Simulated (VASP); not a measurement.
Method: RPBE GGA, VASP's PBE PAW potentials (set 64) (plane waves; VASP 6.6.1). For the first row: Run with 520 eV cut-off, 8×8×8 Γ-centred mesh, first-order Methfessel-Paxton smearing of 0.10 eV, potentials Cs_sv.

| system | energy (eV/atom) |
|---|---|
| Cs (bcc) | -0.7318 |
| Cs atom | -0.1186 |

Atoms are spin-polarised in a large box without symmetry, with the spin fixed by Hund's rule, and may not be in the lowest state of each functional; no zero-point energy is added.

The cohesive energy of Cs is the free atom's energy less the crystal's energy per atom: -0.1186 − (-0.7318) = 0.613 eV/atom. Measured: 0.810 eV/atom at 0 K (as given by Daniel Mejia-Rodriguez et al., Physical Review B (2018), arXiv:1807.09216; static lattice: zero-point vibration energy added).

The compound is Cs in the bcc structure.
